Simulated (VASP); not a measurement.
Y2Ti2O7, 22 atoms in the cell. It takes space group Fd-3m (No. 227, cubic). Conventional cell: a = 10.099 Å, b = 10.099 Å, c = 10.099 Å, α = 90.00°, β = 90.00°, γ = 90.00°. Y (site symmetry -3m) is surrounded by 8 O at 2.19 to 2.48 Å. Around Ti (site symmetry -3m) lie 6 O at 1.96 Å. Around O (site symmetry 2mm) lie 2 Ti at 1.96 Å. Around O (site symmetry -43m) lie 4 Y at 2.19 Å. 

```yaml
Program: VASP 6.6.1
Task: single point
Functional: PBE
Potentials_or_basis: VASP PAW PBE potentials, release 64 (Y_sv, Ti_sv, O)
Cutoff: 520 eV
k_mesh: 3 × 3 × 3
Occupations: fermi-dirac, width 0.02 eV
Spin: no spin polarisation
Dipole_correction: no
Further_INCAR_settings: LREAL = Auto; ALGO = Normal; EDIFF = 1e-06; NBANDS = 105
```

Potentials or basis: VASP PAW PBE potentials, release 64 (Y_sv, Ti_sv, O).

The run is started by

```console
$ cat potpaw_PBE.64/Y_sv/POTCAR potpaw_PBE.64/Ti_sv/POTCAR potpaw_PBE.64/O/POTCAR > POTCAR
$ mpirun -np 1 vasp_std > vasp.out
```

Hardware: 1 thread of Intel(R) Xeon(R) Platinum 8375C CPU @ 2.90GHz (Ice Lake), on a shared host.

**Question.** How long does it take, and how much memory?

**Answer.** Wall time 4.4 min on 1 thread of Intel(R) Xeon(R) Platinum 8375C CPU @ 2.90GHz (Ice Lake), with other jobs on the host, peak memory 0.44 GiB. Counts: scf iterations 18, k points 4.
